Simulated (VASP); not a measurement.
# Si32Mo (a cell with a defect) in VASP: electric field gradients with PBE

Aim: the electric field gradients of Si32Mo (a cell with a defect) with PBE.

Everything below comes from runs of VASP 6.6.1. Logs are shortened: lines on timing, memory, paths and dates and some standing lists are left out, and cuts for length are marked.

### Step 1. The cell of the first run

The cell holds a defect, 33 atoms: a = 9.474 Å, b = 9.474 Å, c = 9.474 Å, α = 109.47°, β = 109.47°, γ = 109.47°.

### Step 2. Electric field gradients, PBE, collinear spin

File INCAR:

```
SYSTEM = Si32Mo
PREC = Accurate
ENCUT = 400
EDIFF = 1E-8
ISMEAR = 0
SIGMA = 0.01
LREAL = .False.
LASPH = .True.
NELM = 200
ALGO = Normal
ISIF = 2
LWAVE = .False.
LCHARG = .False.
ISPIN = 2
MAGMOM = 0.01 0.01 0.01 0.01 0.01 0.01 0.01 0.03 0.03 0.03 0.01 0.01 0.03 0.01 0.01 0.01 0.03 0.01 0.03 0.01 0.05 0.01 0.01 0.05 0.03 0.05 0.03 0.05 0.05 0.05 0.01 0.01 0.47
LORBIT = 11
NUPDOWN = 2.0
LMAXMIX = 4
GGA = PE
LEFG = .True.
NELECT = 140.0
NBANDS = 97
GGA_COMPAT = .False.
```

File KPOINTS:

```
Automatic mesh
0
Gamma
  1 1 1
  0.25 0.25 0.25
```

File POSCAR:

```
Si32Mo
1.0
   -5.4697269702      5.4697269702      5.4697269702
    5.4697269702     -5.4697269702      5.4697269702
    5.4697269702      5.4697269702     -5.4697269702
Si Mo
32 1
Direct
    0.0000000000      0.0000000000      0.2500000000
    0.0000000000      0.2500000000      0.0000000000
    0.0000000000      0.5000000000      0.7500000000
    0.0000000000      0.7500000000      0.5000000000
    0.2500000000      0.0000000000      0.0000000000
    0.2500000000      0.2500000000      0.7500000000
    0.2500000000      0.5000000000      0.5000000000
    0.2500000000      0.7500000000      0.2500000000
    0.5000000000      0.0000000000      0.7500000000
    0.5000000000      0.2500000000      0.5000000000
    0.5000000000      0.5000000000      0.2500000000
    0.5000000000      0.7500000000      0.0000000000
    0.7500000000      0.0000000000      0.5000000000
    0.7500000000      0.2500000000      0.2500000000
    0.7500000000      0.5000000000      0.0000000000
    0.7500000000      0.7500000000      0.7500000000
    0.0000000000      0.0000000000      0.5000000000
    0.0000000000      0.2500000000      0.2500000000
    0.0000000000      0.5000000000      0.0000000000
    0.0000000000      0.7500000000      0.7500000000
    0.2500000000      0.0000000000      0.2500000000
    0.2500000000      0.2500000000      0.0000000000
    0.2500000000      0.5000000000      0.7500000000
    0.2500000000      0.7500000000      0.5000000000
    0.5000000000      0.0000000000      0.0000000000
    0.5000000000      0.2500000000      0.7500000000
    0.5000000000      0.5000000000      0.5000000000
    0.5000000000      0.7500000000      0.2500000000
    0.7500000000      0.0000000000      0.7500000000
    0.7500000000      0.2500000000      0.5000000000
    0.7500000000      0.5000000000      0.2500000000
    0.7500000000      0.7500000000      0.0000000000
    0.5000000000      0.0000000000      0.5000000000
```

Potentials or basis: VASP PAW PBE potentials, release 64 (Si, Mo_sv).

The run is started by

```bash
cat potpaw_PBE.64/Si/POTCAR potpaw_PBE.64/Mo_sv/POTCAR > POTCAR
mpirun -np 1 vasp_std > vasp.out
```

OUTCAR:

```text
SYSTEM = Si32Mo
   PREC = Accurate
   ENCUT = 400
   EDIFF = 1E-8
   ISMEAR = 0
   LREAL = .False.
   LASPH = .True.
   NELM = 200
   ISIF = 2
   ISPIN = 2
   LORBIT = 11
   NUPDOWN = 2.0
   GGA = PE
   NELECT = 140.0

 ion  position               nearest neighbor table
   1  0.000  0.000  0.250-  17 2.37  18 2.37  21 2.37  32 2.37
   2  0.000  0.250  0.000-  18 2.37  19 2.37  22 2.37  29 2.37
   3  0.000  0.500  0.750-  19 2.37  20 2.37  23 2.37  30 2.37
   4  0.000  0.750  0.500-  17 2.37  20 2.37  24 2.37  31 2.37
   5  0.250  0.000  0.000-  20 2.37  21 2.37  22 2.37  25 2.37
   6  0.250  0.250  0.750-  17 2.37  22 2.37  23 2.37  26 2.37
   7  0.250  0.500  0.500-  18 2.37  23 2.37  24 2.37  27 2.37
   8  0.250  0.750  0.250-  19 2.37  21 2.37  24 2.37  28 2.37  33 2.37
   9  0.500  0.000  0.750-  24 2.37  25 2.37  26 2.37  29 2.37  33 2.37
  10  0.500  0.250  0.500-  21 2.37  26 2.37  27 2.37  30 2.37  33 2.37
  11  0.500  0.500  0.250-  22 2.37  27 2.37  28 2.37  31 2.37
  12  0.500  0.750  0.000-  23 2.37  25 2.37  28 2.37  32 2.37
  13  0.750  0.000  0.500-  17 2.37  28 2.37  29 2.37  30 2.37  33 2.37
  14  0.750  0.250  0.250-  18 2.37  25 2.37  30 2.37  31 2.37
  15  0.750  0.500  0.000-  19 2.37  26 2.37  31 2.37  32 2.37
  16  0.750  0.750  0.750-  20 2.37  27 2.37  29 2.37  32 2.37
  17  0.000  0.000  0.500-   1 2.37   4 2.37   6 2.37  13 2.37
  18  0.000  0.250  0.250-   1 2.37   2 2.37   7 2.37  14 2.37
  19  0.000  0.500  0.000-   2 2.37   3 2.37   8 2.37  15 2.37
  20  0.000  0.750  0.750-   3 2.37   4 2.37   5 2.37  16 2.37
  21  0.250  0.000  0.250-   1 2.37   5 2.37   8 2.37  10 2.37  33 2.73
  22  0.250  0.250  0.000-   2 2.37   5 2.37   6 2.37  11 2.37
  23  0.250  0.500  0.750-   3 2.37   6 2.37   7 2.37  12 2.37
  24  0.250  0.750  0.500-   4 2.37   7 2.37   8 2.37   9 2.37  33 2.73
  25  0.500  0.000  0.000-   5 2.37   9 2.37  12 2.37  14 2.37
  26  0.500  0.250  0.750-   6 2.37   9 2.37  10 2.37  15 2.37  33 2.73
  27  0.500  0.500  0.500-   7 2.37  10 2.37  11 2.37  16 2.37
  28  0.500  0.750  0.250-   8 2.37  11 2.37  12 2.37  13 2.37  33 2.73
  29  0.750  0.000  0.750-   2 2.37   9 2.37  13 2.37  16 2.37  33 2.73
  30  0.750  0.250  0.500-   3 2.37  10 2.37  13 2.37  14 2.37  33 2.73
  31  0.750  0.500  0.250-   4 2.37  11 2.37  14 2.37  15 2.37
  32  0.750  0.750  0.000-   1 2.37  12 2.37  15 2.37  16 2.37
  33  0.500  0.000  0.500-   8 2.37   9 2.37  10 2.37  13 2.37  21 2.73  24 2.73  26 2.73  28 2.73
                            29 2.73  30 2.73

  LATTYP: Found a body centered cubic cell.
 ALAT       =    10.9394539404

  Lattice vectors:

 A1 = (  -5.4697269702,   5.4697269702,   5.4697269702)
 A2 = (   5.4697269702,  -5.4697269702,   5.4697269702)
 A3 = (   5.4697269702,   5.4697269702,  -5.4697269702)

Analysis of symmetry for initial positions (statically):
=====================================================================
 Subroutine PRICEL returns:
 Original cell was already a primitive cell.

 Routine SETGRP: Setting up the symmetry group for a
 body centered cubic supercell.

 Subroutine GETGRP returns: Found 24 space group operations
 (whereof  8 operations were pure point group operations)
 out of a pool of 48 trial point group operations.

The static configuration has the point symmetry D_2d.
 The point group associated with its full space group is T_d .

Analysis of symmetry for dynamics (positions and initial velocities):
=====================================================================
 Subroutine PRICEL returns:
 Original cell was already a primitive cell.

 Routine SETGRP: Setting up the symmetry group for a
 body centered cubic supercell.

 Subroutine GETGRP returns: Found 24 space group operations
 (whereof  8 operations were pure point group operations)
 out of a pool of 48 trial point group operations.

The dynamic configuration has the point symmetry D_2d.
 The point group associated with its full space group is T_d .

Analysis of structural, dynamic, and magnetic symmetry:
=====================================================================
 Subroutine PRICEL returns:
 Original cell was already a primitive cell.

 Routine SETGRP: Setting up the symmetry group for a
 body centered cubic supercell.

[... 191 lines left out ...]

 E-fermi :   6.0838     XC(G=0):  -9.4426

 val. band max:        5.8672201142   @ k =   0.2500   0.2500   0.2500
 cond. band min:       6.0868337716   @ k =   0.2500   0.2500   0.2500
 fundamental gap:      0.2196136574
 Fermi energy:         6.0146461238

 spin component 1

 k-point     1 :       0.2500    0.2500    0.2500
  band No.  band energies     occupation
      1     -54.8326      1.00000
      2     -29.1039      1.00000
      3     -29.1039      1.00000
      4     -29.1039      1.00000
      5      -5.5258      1.00000
      6      -5.0485      1.00000
[... 74 lines left out ...]
     81       7.7458      0.00000
     82       7.7458      0.00000
 Fermi energy:         6.0837882716

 spin component 2

 k-point     1 :       0.2500    0.2500    0.2500
  band No.  band energies     occupation
      1     -54.4851      1.00000
      2     -28.7222      1.00000
      3     -28.7222      1.00000
      4     -28.7222      1.00000
      5      -5.4421      1.00000
      6      -5.0041      1.00000
[... 74 lines left out ...]
     81       7.7935      0.00000
     82       7.7935      0.00000
 [bands above 82 left out]

------------------------ aborting loop because EDIFF is reached ----------------------------------------

  FORCE on cell =-STRESS in cart. coord.  units (eV):
  Direction    XX          YY          ZZ          XY          YZ          ZX
  --------------------------------------------------------------------------------------
  -------------------------------------------------------------------------------------
  Total      -13.0808088    -13.0808088    -13.0808088      0.0000000      0.0000000     -0.0000000
  in kB      -32.0175608    -32.0175608    -32.0175608      0.0000000      0.0000000     -0.0000000
  external PRESSURE =     -32.0175608 kB  Pullay stress =       0.0000000 kB

 VOLUME and BASIS-vectors are now :
 -----------------------------------------------------------------------------
  energy-cutoff  :      400.00
  volume of cell :      654.57
      direct lattice vectors                 reciprocal lattice vectors
    -5.469726970  5.469726970  5.469726970     0.000000000  0.091412241  0.091412241
     5.469726970 -5.469726970  5.469726970     0.091412241  0.000000000  0.091412241
     5.469726970  5.469726970 -5.469726970     0.091412241  0.091412241  0.000000000

 POSITION                                       TOTAL-FORCE (eV/Angst)
 -----------------------------------------------------------------------------------
      1.36743      1.36743     -1.36743         0.077691      0.038502     -0.077691
      1.36743     -1.36743      1.36743         0.077691     -0.038502      0.077691
      6.83716      1.36743     -1.36743         0.077691      0.077691     -0.038502
      6.83716     -1.36743      1.36743         0.077691     -0.077691      0.038502
     -1.36743      1.36743      1.36743        -0.077691      0.038502      0.077691
      4.10230      4.10230     -1.36743        -0.038502     -0.077691     -0.077691
[... 25 lines left out ...]
      0.00000      0.00000      8.20459        -0.000000      0.000000      0.000000
      0.00000      5.46973      0.00000        -0.000000     -0.000000      0.000000
 -----------------------------------------------------------------------------------
    total drift:                               -0.000001     -0.000001     -0.000001

  FREE ENERGIE OF THE ION-ELECTRON SYSTEM (eV)
  ---------------------------------------------------
  free  energy   TOTEN  =      -191.8098604227 eV

  energy  without entropy=     -191.8021473067  energy(sigma->0) =     -191.80600386

 Electric field gradients (V/A^2)
---------------------------------------------------------------------
 ion       V_xx      V_yy      V_zz      V_xy      V_xz      V_yz
---------------------------------------------------------------------
   1      -0.088     0.177    -0.088    -3.652    -5.401     3.652
   2      -0.088     0.177    -0.088     3.652     5.400     3.652
   3      -0.088    -0.088     0.177     5.400     3.652     3.652
   4      -0.088    -0.088     0.177    -5.401    -3.652     3.652
   5      -0.088     0.177    -0.088     3.652    -5.401    -3.652
   6       0.177    -0.088    -0.088    -3.652    -3.652     5.400
[... 25 lines left out ...]
  32       2.269     2.269    -4.538    -0.000    -0.000    -0.000
  33      -0.000     0.000     0.000    -0.002    -0.002    -0.002
---------------------------------------------------------------------

 Electric field gradients after diagonalization (V/A^2)
 (convention: |V_zz| > |V_xx| > |V_yy|)
----------------------------------------------------------------------
 ion       V_xx      V_yy      V_zz     asymmetry (V_yy - V_xx)/ V_zz
----------------------------------------------------------------------
   1      -5.489    -3.023     8.512       0.290
   2      -5.489    -3.023     8.512       0.290
   3      -5.489    -3.023     8.512       0.290
   4      -5.489    -3.023     8.512       0.290
   5      -5.489    -3.023     8.512       0.290
   6      -5.489    -3.023     8.512       0.290
[... 25 lines left out ...]
  32       2.269     2.269    -4.538       0.000
  33       0.002     0.002    -0.004       0.000
----------------------------------------------------------------------

           NMR quadrupolar parameters

 Cq : quadrupolar parameter    Cq=e*Q*V_zz/h
 eta: asymmetry parameters     (V_yy - V_xx)/ V_zz
 Q  : nuclear electric quadrupole moment in mb (millibarn)
----------------------------------------------------------------------
 ion       Cq(MHz)       eta       Q (mb)
----------------------------------------------------------------------
   1       0.021       0.290       1.000
   2       0.021       0.290       1.000
   3       0.021       0.290       1.000
   4       0.021       0.290       1.000
   5       0.021       0.290       1.000
   6       0.021       0.290       1.000
[... 25 lines left out ...]
  32      -0.011       0.000       1.000
  33      -0.000       0.000       1.000
----------------------------------------------------------------------

 total charge

# of ion       s       p       d       tot
------------------------------------------
    1        0.739   0.920   0.000   1.659
    2        0.739   0.920   0.000   1.659
    3        0.739   0.920   0.000   1.659
    4        0.739   0.920   0.000   1.659
    5        0.739   0.920   0.000   1.659
    6        0.739   0.920   0.000   1.659
[... 25 lines left out ...]
   32        0.744   0.919   0.000   1.663
   33        2.272   6.175   4.332  12.779
--------------------------------------------------
tot         25.941  35.767   4.332  66.041

 magnetization (x)

# of ion       s       p       d       tot
------------------------------------------
    1        0.001   0.005   0.000   0.005
    2        0.001   0.005   0.000   0.005
    3        0.001   0.005   0.000   0.005
    4        0.001   0.005   0.000   0.005
    5        0.001   0.005   0.000   0.005
    6        0.001   0.005   0.000   0.005
[... 25 lines left out ...]
   32        0.002   0.004   0.000   0.006
   33        0.005   0.008   0.545   0.557
--------------------------------------------------
tot          0.038   0.444   0.545   1.027
```

Wall time 8.5 min (1 thread of Oxide Virtual Turin-like, shared host); peak memory 0.71 GiB.

What came out:

```
Free energy                                           : -191.8099 eV
Largest force                                         : 1.621 eV/Å
Net moment                                            : 2.00 μB per cell
Site moments                                          : Si +0.01, +0.03, +0.04 (each value once); Mo +0.56 μB
Largest electric field gradient by atom               : Si +8.5, -43.0, +21.0, -4.5, +9.0 (each value once); Mo -0.0 V/Å²
Valence electrons inside the program's atomic spheres : Si 1.66, 1.68, 1.67 (each value once); Mo 12.78
```

Forces on the atoms (eV/Å):
```
Si   0.078  0.039 -0.078
Si   0.078 -0.039  0.078
Si   0.078  0.078 -0.039
Si   0.078 -0.078  0.039
Si  -0.078  0.039  0.078
Si  -0.039 -0.078 -0.078
Si  -0.078  0.078  0.039
Si  -0.936 -0.936 -0.936
Si   0.936  0.936 -0.936
Si   0.936 -0.936  0.936
Si   0.039  0.078 -0.078
Si   0.039 -0.078  0.078
Si  -0.936  0.936  0.936
Si  -0.078 -0.078 -0.039
Si  -0.039  0.078  0.078
Si  -0.078 -0.039 -0.078
Si  -0.084  0.084  0.084
Si   0.000  0.000  0.000
Si  -0.084 -0.084 -0.084
Si   0.000  0.000  0.000
Si   0.000 -0.423  0.000
Si   0.000  0.000  0.000
Si   0.000  0.000  0.000
Si   0.000  0.000 -0.423
Si   0.084  0.084 -0.084
Si   0.423  0.000  0.000
Si   0.084 -0.084  0.084
Si  -0.423  0.000  0.000
Si   0.000  0.423  0.000
Si   0.000  0.000  0.423
Si   0.000  0.000  0.000
Si   0.000  0.000  0.000
Mo   0.000  0.000  0.000
```

Electric field gradients, principal values (V/Å²):
```csv
atom,least,middle,greatest (by size)
1 Si,-3.023,-5.489,8.512
2 Si,-3.023,-5.489,8.512
3 Si,-3.023,-5.489,8.512
4 Si,-3.023,-5.489,8.512
5 Si,-3.023,-5.489,8.512
6 Si,-3.023,-5.489,8.512
7 Si,-3.023,-5.489,8.512
8 Si,21.511,21.511,-43.021
9 Si,21.510,21.510,-43.021
10 Si,21.510,21.510,-43.021
11 Si,-3.023,-5.489,8.512
12 Si,-3.023,-5.489,8.512
13 Si,21.510,21.510,-43.021
14 Si,-3.023,-5.489,8.512
15 Si,-3.023,-5.489,8.512
16 Si,-3.023,-5.489,8.512
17 Si,-10.477,-10.477,20.953
18 Si,2.269,2.269,-4.538
19 Si,-10.476,-10.476,20.953
20 Si,2.269,2.269,-4.538
21 Si,-4.114,-4.877,8.990
22 Si,2.269,2.269,-4.538
23 Si,2.269,2.269,-4.538
24 Si,-4.114,-4.877,8.990
25 Si,-10.477,-10.477,20.953
26 Si,-4.115,-4.876,8.990
27 Si,-10.477,-10.477,20.953
28 Si,-4.114,-4.877,8.990
29 Si,-4.115,-4.876,8.990
30 Si,-4.115,-4.876,8.990
31 Si,2.269,2.269,-4.538
32 Si,2.269,2.269,-4.538
33 Mo,0.002,0.002,-0.004
```

Caveat: the k points lie up to 0.81 Å⁻¹ apart, too coarse for converged energies, forces and pressures; the cell carries a net charge on a neutralising background, which shifts energy and pressure; the cell is charged against a uniform background, so pressure and absolute levels hang on convention; without QUAD_EFG the Cq values of the log hold for a quadrupole moment of 1 mb, not for the nuclei; the total moment is fixed, so each spin has its own Fermi level and the state may be an excited one.
